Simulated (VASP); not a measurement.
# IrPt3 (Pm-3m) in VASP: single point with r2SCAN

Aim: the single point of IrPt3 with r2SCAN.

All numbers are computed with VASP 6.6.1; they aren't measurements. Logs are shortened: lines on timing, memory, paths and dates and some standing lists are left out, and cuts for length are marked.

### 1 The cell of the first run

Symmetry: Pm-3m, No. 221, cubic system. Conventional cell: a = 3.916 Å, b = 3.916 Å, c = 3.916 Å, α = 90.00°, β = 90.00°, γ = 90.00°. Within 3.6 Å of Ir (site symmetry m-3m) lie 12 Pt at 2.77 Å. Within 3.6 Å of Pt (site symmetry 4/mmm) lie 4 Ir at 2.77 Å and 8 Pt at 2.77 Å.

### 2 Single point, r2SCAN

File POSCAR:

```
IrPt3
1.0
    3.9157780537      0.0000000000      0.0000000000
    0.0000000000      3.9157780537      0.0000000000
    0.0000000000      0.0000000000      3.9157780537
Ir Pt
1 3
Direct
    0.0000000000      0.0000000000      0.0000000000
    0.0000000000      0.5000000000      0.5000000000
    0.5000000000      0.0000000000      0.5000000000
    0.5000000000      0.5000000000      0.0000000000
```

File INCAR.step1:

```
SYSTEM = IrPt3
PREC = Accurate ; ENCUT = 520
ISMEAR = 0 ; SIGMA = 0.1
LREAL = .FALSE. ; LASPH = .TRUE.
NELM = 60 ; NBANDS = 28
GGA = PE ; ALGO = Normal
EDIFF = 1E-4 ; LWAVE = .TRUE.
LCHARG = .FALSE.
```

File INCAR.step2:

```
SYSTEM = IrPt3
PREC = Accurate ; ENCUT = 520
EDIFF = 1E-6 ; ISMEAR = 0
SIGMA = 0.1 ; LREAL = .FALSE.
LASPH = .TRUE. ; NELM = 60
ALGO = Normal ; ISIF = 2
LWAVE = .FALSE. ; LCHARG = .TRUE.
METAGGA = R2SCAN ; LMIXTAU = .TRUE.
LELF = .TRUE. ; LVHAR = .TRUE.
NBANDS = 28 ; ISTART = 1
```

File KPOINTS:

```
Automatic mesh
0
G
  12 12 12
  0 0 0
```

Potentials or basis: VASP PAW PBE potentials, release 64 (Ir, Pt).

Command:

```
> cat potpaw_PBE.64/Ir/POTCAR potpaw_PBE.64/Pt/POTCAR > POTCAR
> cp INCAR.step1 INCAR
> mpirun -np 1 vasp_std > vasp.out
> cp INCAR.step2 INCAR
> mpirun -np 1 vasp_std > vasp.out
```

OUTCAR:

```text
SYSTEM = IrPt3
   PREC = Accurate
   ENCUT = 520
   EDIFF = 1E-6
   ISMEAR = 0
   LREAL = .FALSE.
   LASPH = .TRUE.
   NELM = 60
   ISIF = 2
   METAGGA = R2SCAN
   ISTART = 1

 ion  position               nearest neighbor table
   1  0.000  0.000  0.000-   2 2.77   3 2.77   4 2.77   2 2.77   3 2.77   2 2.77   4 2.77   2 2.77
                             3 2.77   4 2.77   3 2.77   4 2.77
   2  0.000  0.500  0.500-   1 2.77   3 2.77   4 2.77   1 2.77   4 2.77   1 2.77   3 2.77   1 2.77
                             3 2.77   4 2.77   4 2.77   3 2.77
   3  0.500  0.000  0.500-   1 2.77   2 2.77   4 2.77   1 2.77   4 2.77   2 2.77   4 2.77   4 2.77
                             1 2.77   2 2.77   1 2.77   2 2.77
   4  0.500  0.500  0.000-   1 2.77   2 2.77   3 2.77   2 2.77   3 2.77   1 2.77   3 2.77   3 2.77
                             1 2.77   2 2.77   2 2.77   1 2.77

  LATTYP: Found a simple cubic cell.
 ALAT       =     3.9157780537

  Lattice vectors:

 A1 = (   3.9157780537,   0.0000000000,   0.0000000000)
 A2 = (   0.0000000000,   3.9157780537,   0.0000000000)
 A3 = (   0.0000000000,   0.0000000000,   3.9157780537)

Analysis of symmetry for initial positions (statically):
=====================================================================
 Subroutine PRICEL returns:
 Original cell was already a primitive cell.

 Routine SETGRP: Setting up the symmetry group for a
 simple cubic supercell.

 Subroutine GETGRP returns: Found 48 space group operations
 (whereof 48 operations were pure point group operations)
 out of a pool of 48 trial point group operations.

The static configuration has the point symmetry O_h .

Analysis of symmetry for dynamics (positions and initial velocities):
=====================================================================
 Subroutine PRICEL returns:
 Original cell was already a primitive cell.

 Routine SETGRP: Setting up the symmetry group for a
 simple cubic supercell.

 Subroutine GETGRP returns: Found 48 space group operations
 (whereof 48 operations were pure point group operations)
 out of a pool of 48 trial point group operations.

The dynamic configuration has the point symmetry O_h .

 Subroutine INISYM returns: Found 48 space group operations
 (whereof 48 operations are pure point group operations),
 and found     1 'primitive' translations

----------------------------------------------------------------------------------------

                                     Primitive cell

  volume of cell :      60.0419

  direct lattice vectors                    reciprocal lattice vectors
     3.915778054  0.000000000  0.000000000     0.255377089  0.000000000  0.000000000
     0.000000000  3.915778054  0.000000000     0.000000000  0.255377089  0.000000000
     0.000000000  0.000000000  3.915778054     0.000000000  0.000000000  0.255377089

  length of vectors
     3.915778054  3.915778054  3.915778054     0.255377089  0.255377089  0.255377089

  position of ions in fractional coordinates (direct lattice)
     0.000000000  0.000000000  0.000000000
     0.000000000  0.500000000  0.500000000
     0.500000000  0.000000000  0.500000000
     0.500000000  0.500000000  0.000000000

  ion indices of the primitive-cell ions
   primitive index   ion index
                 1           1
                 2           2
                 3           3
                 4           4

----------------------------------------------------------------------------------------

 KPOINTS: Automatic mesh

Automatic generation of k-mesh.
 Grid dimensions read from file:
 generate k-points for:   12   12   12

 Generating k-lattice:

  Cartesian coordinates                     Fractional coordinates (reciprocal lattice)
     0.021281424  0.000000000  0.000000000     0.083333333  0.000000000  0.000000000
     0.000000000  0.021281424  0.000000000     0.000000000  0.083333333  0.000000000
     0.000000000  0.000000000  0.021281424     0.000000000  0.000000000  0.083333333

  Length of vectors
     0.021281424  0.021281424  0.021281424

  Shift w.r.t. Gamma in fractional coordinates (k-lattice)
     0.000000000  0.000000000  0.000000000

 Subroutine IBZKPT returns following result:
 ===========================================

 Found     84 irreducible k-points:

 Following reciprocal coordinates:
            Coordinates               Weight
  0.000000  0.000000  0.000000      1.000000
  0.083333  0.000000  0.000000      6.000000
  0.166667  0.000000  0.000000      6.000000
  0.250000  0.000000  0.000000      6.000000
  0.333333  0.000000  0.000000      6.000000
  0.416667  0.000000  0.000000      6.000000
[... 16 lines left out ...]
  0.333333  0.333333  0.000000     12.000000
  0.416667  0.333333  0.000000     24.000000
 [... further k-points ...]
   k-points           NKPTS =     84   k-points in BZ     NKDIM =     84   number of bands    NBANDS=     28
   number of dos      NEDOS =    301   number of ions     NIONS =      4
   total plane-waves  NPLWV =  27000
   dimension x,y,z NGX =    30 NGY =   30 NGZ =   30
   dimension x,y,z NGXF=    60 NGYF=   60 NGZF=   60
   ions per type =               1   3
   NGX,Y,Z   is equivalent  to a cutoff of  12.74, 12.74, 12.74 a.u.
   NGXF,Y,Z  is equivalent  to a cutoff of  25.47, 25.47, 25.47 a.u.
 SYSTEM =  IrPt3
   PREC   = accura    normal or accurate (medium, high low for compatibility)
   ISTART =      1    job   : 0-new  1-cont  2-samecut
   ICHARG =      0    charge: 1-file 2-atom 10-const
   ISPIN  =      1    spin polarized calculation?
   LNONCOLLINEAR =      F non collinear calculations
   LSORBIT =      F    spin-orbit coupling
   LASPH  =      T    aspherical Exc in radial PAW
   ENCUT  =  520.0 eV  38.22 Ry    6.18 a.u.   7.28  7.28  7.28*2*pi/ulx,y,z
   NELM   =     60;   NELMIN=  2; NELMDL=  0     # of ELM steps
   EDIFF  = 0.1E-05   stopping-criterion for ELM
   LREAL  =      F    real-space projection
   EDIFFG = 0.1E-04   stopping-criterion for IOM
   NSW    =      0    number of steps for IOM
   IBRION =     -1    ionic relax: 0-MD 1-quasi-New 2-CG
   NFREE  =      0    steps in history (QN), initial steepest desc. (CG)
   ISIF   =      2    stress and relaxation
   ISYM   =      2    0-nonsym 1-usesym 2-fastsym
   POTIM  = 0.5000    time-step for ionic-motion
   TEBEG  =    0.0;   TEEND  =   0.0 temperature during run
   PSTRESS=    0.0 pullay stress
   NELECT =      39.0000    total number of electrons
   NUPDOWN=      -1.0000    fix difference up-down
   EMIN   =  10.00;   EMAX   =-10.00  energy-range for DOS
   EFERMI =   0.00;   METHOD = LEGACY
   ISMEAR =     0;   SIGMA  =   0.10  broadening in eV -4-tet -1-fermi 0-gaus
   EFERMI_NEDOS =   21; number of points for ismear=-14 and -15
   IALGO  =     38    algorithm
   IMIX   =      4    mixing-type and parameters
     AMIX     =   0.40;   BMIX     =  1.00
     AMIX_MAG =   1.60;   BMIX_MAG =  1.00
  volume/ion in A,a.u.               =      15.01       101.30
  Fermi-wavevector in a.u.,A,eV,Ry     =   1.417789  2.679233 27.349424  2.010126
  Thomas-Fermi vector in A             =   2.538983
   LORBIT       =      0    0 simple, 1 ext, 2 COOP (PROOUT), +10 PAW based schemes
   METAGGA = R2SCAN    functional components
   LHFCALC =     F    Hartree Fock is set to
   AEXX    =    0.0000 exact exchange contribution
   IVDW    =     0    specifies the selected vdW correction
   LEPSILON=     F    determine dielectric tensor
   LRPA    =     F    only Hartree local field effects (RPA)
 non-spin polarized calculation
 Gauss-broadening in eV      SIGMA  =   0.10
  energy-cutoff  :      520.00
  volume of cell :       60.04
 maximum number of plane-waves:      1647
 NGX is ok and might be reduce to    30
   NGX = 15   NGY = 15   NGZ = 15

 number of electron      39.0000004 magnetization

 Free energy of the ion-electron system (eV)
  ---------------------------------------------------
  ext. energy  EPLUGINS =         0.00000000
  ---------------------------------------------------
  free energy    TOTEN  =      -206.54043827 eV

  energy without entropy =     -206.51070538  energy(sigma->0) =     -206.52557182

 E-fermi :  10.6748     XC(G=0): -14.7361

 val. band max:       10.6719604092   @ k =   0.3333   0.2500   0.0000
 cond. band min:      10.6882902644   @ k =   0.4167   0.1667   0.1667
 fundamental gap:      0.0163298552
 Fermi energy:        10.6748316738

 k-point     1 :       0.0000    0.0000    0.0000
  band No.  band energies     occupation
      1      -0.0166      2.00000
      2       3.1621      2.00000
      3       3.2422      2.00000
      4       3.2422      2.00000
      5       3.6712      2.00000
      6       3.6712      2.00000
[... 20 lines left out ...]
     27      20.5053      0.00000
     28      22.5566      0.00000

 k-point     2 :       0.0833    0.0000    0.0000
  band No.  band energies     occupation
      1       0.0825      2.00000
      2       3.2201      2.00000
      3       3.2952      2.00000
      4       3.3173      2.00000
      5       3.7123      2.00000
      6       3.7341      2.00000
[... 20 lines left out ...]
     27      20.9170      0.00000
     28      22.5544      0.00000

 k-point     3 :       0.1667    0.0000    0.0000
  band No.  band energies     occupation
      1       0.3755      2.00000
      2       3.3500      2.00000
      3       3.4777      2.00000
      4       3.5355      2.00000
      5       3.8339      2.00000
      6       3.9217      2.00000
[... 20 lines left out ...]
     27      22.3321      0.00000
     28      22.3321      0.00000

 k-point     4 :       0.2500    0.0000    0.0000
  band No.  band energies     occupation
      1       0.8482      2.00000
      2       3.4856      2.00000
      3       3.7856      2.00000
      4       3.8734      2.00000
      5       4.0317      2.00000
      6       4.2325      2.00000
[... 578 lines left out ...]
     27      21.1168      0.00000
     28      21.1947      0.00000

 k-point    23 :       0.3333    0.3333    0.0000
  band No.  band energies     occupation
      1       2.6684      2.00000
      2       4.4681      2.00000
      3       4.6676      2.00000
      4       4.6922      2.00000
      5       5.0057      2.00000
      6       5.1294      2.00000
[... 20 lines left out ...]
     27      21.9445      0.00000
     28      22.1775      0.00000

 k-point    24 :       0.4167    0.3333    0.0000
  band No.  band energies     occupation
      1       3.2484      2.00000
      2       4.3917      2.00000
      3       4.7228      2.00000
      4       5.1164      2.00000
      5       5.2262      2.00000
      6       5.4935      2.00000
[... 20 lines left out ...]
     27      21.4707      0.00000
     28      22.9771      0.00000

 [... further k-points ...]

------------------------ aborting loop because EDIFF is reached ----------------------------------------

  FORCE on cell =-STRESS in cart. coord.  units (eV):
  Direction    XX          YY          ZZ          XY          YZ          ZX
  --------------------------------------------------------------------------------------
  -------------------------------------------------------------------------------------
  Total        0.3819595      0.3819595      0.3819595      0.0000000      0.0000000     -0.0000000
  in kB       10.1923352     10.1923352     10.1923352      0.0000000      0.0000000     -0.0000000
  external PRESSURE =      10.1923352 kB  Pullay stress =       0.0000000 kB

 VOLUME and BASIS-vectors are now :
 -----------------------------------------------------------------------------
  energy-cutoff  :      520.00
  volume of cell :       60.04
      direct lattice vectors                 reciprocal lattice vectors
     3.915778054  0.000000000  0.000000000     0.255377089  0.000000000  0.000000000
     0.000000000  3.915778054  0.000000000     0.000000000  0.255377089  0.000000000
     0.000000000  0.000000000  3.915778054     0.000000000  0.000000000  0.255377089

 POSITION                                       TOTAL-FORCE (eV/Angst)
 -----------------------------------------------------------------------------------
      0.00000      0.00000      0.00000         0.000000      0.000000      0.000000
      0.00000      1.95789      1.95789         0.000000      0.000000      0.000000
      1.95789      0.00000      1.95789         0.000000      0.000000      0.000000
      1.95789      1.95789      0.00000         0.000000      0.000000      0.000000
 -----------------------------------------------------------------------------------
    total drift:                                0.000000      0.000000     -0.000000

  FREE ENERGIE OF THE ION-ELECTRON SYSTEM (eV)
  ---------------------------------------------------
  free  energy   TOTEN  =      -206.5404382684 eV

  energy  without entropy=     -206.5107053800  energy(sigma->0) =     -206.52557182
```

Wall time 9.9 min (1 thread of Intel Xeon 8259CL, shared host); peak memory 0.27 GiB.

Results:

```yaml
Free_energy: -206.5404 eV
Pressure: 1.0 GPa
Band_gap_on_the_k_mesh: zero (an odd number of electrons rules out a gap without spin polarisation)
```

Caveat: the PAW data sets were made with another functional, which shifts forces and pressure a little; spin-orbit coupling is left out, which moves the levels of the heavy elements.
